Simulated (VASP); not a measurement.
## TiNb: single point with PBEsol

The system is TiNb.

```xyz
2
Lattice="2.8010 -0.0109 0.0000 -0.9411 2.6382 0.0000 0.0000 0.0000 4.5958" Properties=species:S:1:pos:R:3 pbc="T T T"
Ti    0.9300    1.3137    2.2979
Nb    0.0000    0.0000    0.0000
```

```
Program             : VASP 6.6.1
Task                : single point
Functional          : PBEsol
Potentials or basis : VASP PAW PBE potentials, release 64 (Ti_sv, Nb_sv)
Cutoff              : 520 eV
k mesh              : 10 × 10 × 6
Occupations         : fermi-dirac, width 0.1 eV
Spin                : no spin polarisation
```

| Quantity | Value |
| --- | --- |
| Pressure | -0.3 GPa |
| Band gap on the k mesh | zero (an odd number of electrons rules out a gap without spin polarisation) |

Levels at points of the mesh, in eV from the Fermi level:
| k point | band 8 | band 9 | band 10 | band 11 | band 12 | band 13 | band 14 | band 15 | band 16 | band 17 |
| --- | --- | --- | --- | --- | --- | --- | --- | --- | --- | --- |
| (0.00, 0.00, 0.00) | -29.42 | -6.06 | -3.33 | -1.22 | 0.68 | 0.77 | 0.79 | 1.80 | 2.79 | 2.93 |
| (0.50, 0.00, 0.00) | -29.59 | -2.70 | -1.74 | -1.57 | -0.79 | -0.45 | 0.27 | 2.56 | 3.19 | 3.28 |
| (0.50, 0.50, 0.00) | -29.93 | -3.73 | -3.17 | -2.69 | -1.02 | 1.76 | 2.98 | 3.53 | 4.19 | 4.82 |
| (0.00, 0.00, 0.50) | -29.42 | -4.29 | -3.87 | -0.80 | -0.29 | 0.20 | 0.47 | 2.43 | 2.45 | 2.88 |
| (0.50, 0.00, 0.50) | -29.58 | -3.50 | -3.22 | -1.37 | -0.76 | 1.47 | 2.30 | 2.90 | 3.07 | 3.61 |
| (0.50, 0.50, 0.50) | -29.99 | -3.08 | -2.19 | -1.57 | -0.85 | 0.91 | 1.26 | 1.76 | 2.01 | 4.22 |

It took 120 s on 1 thread of Intel Xeon 8259CL, on a shared host, peak memory 0.22 GiB.

Caveat: the PAW data sets were made with another functional, which shifts forces and pressure a little.
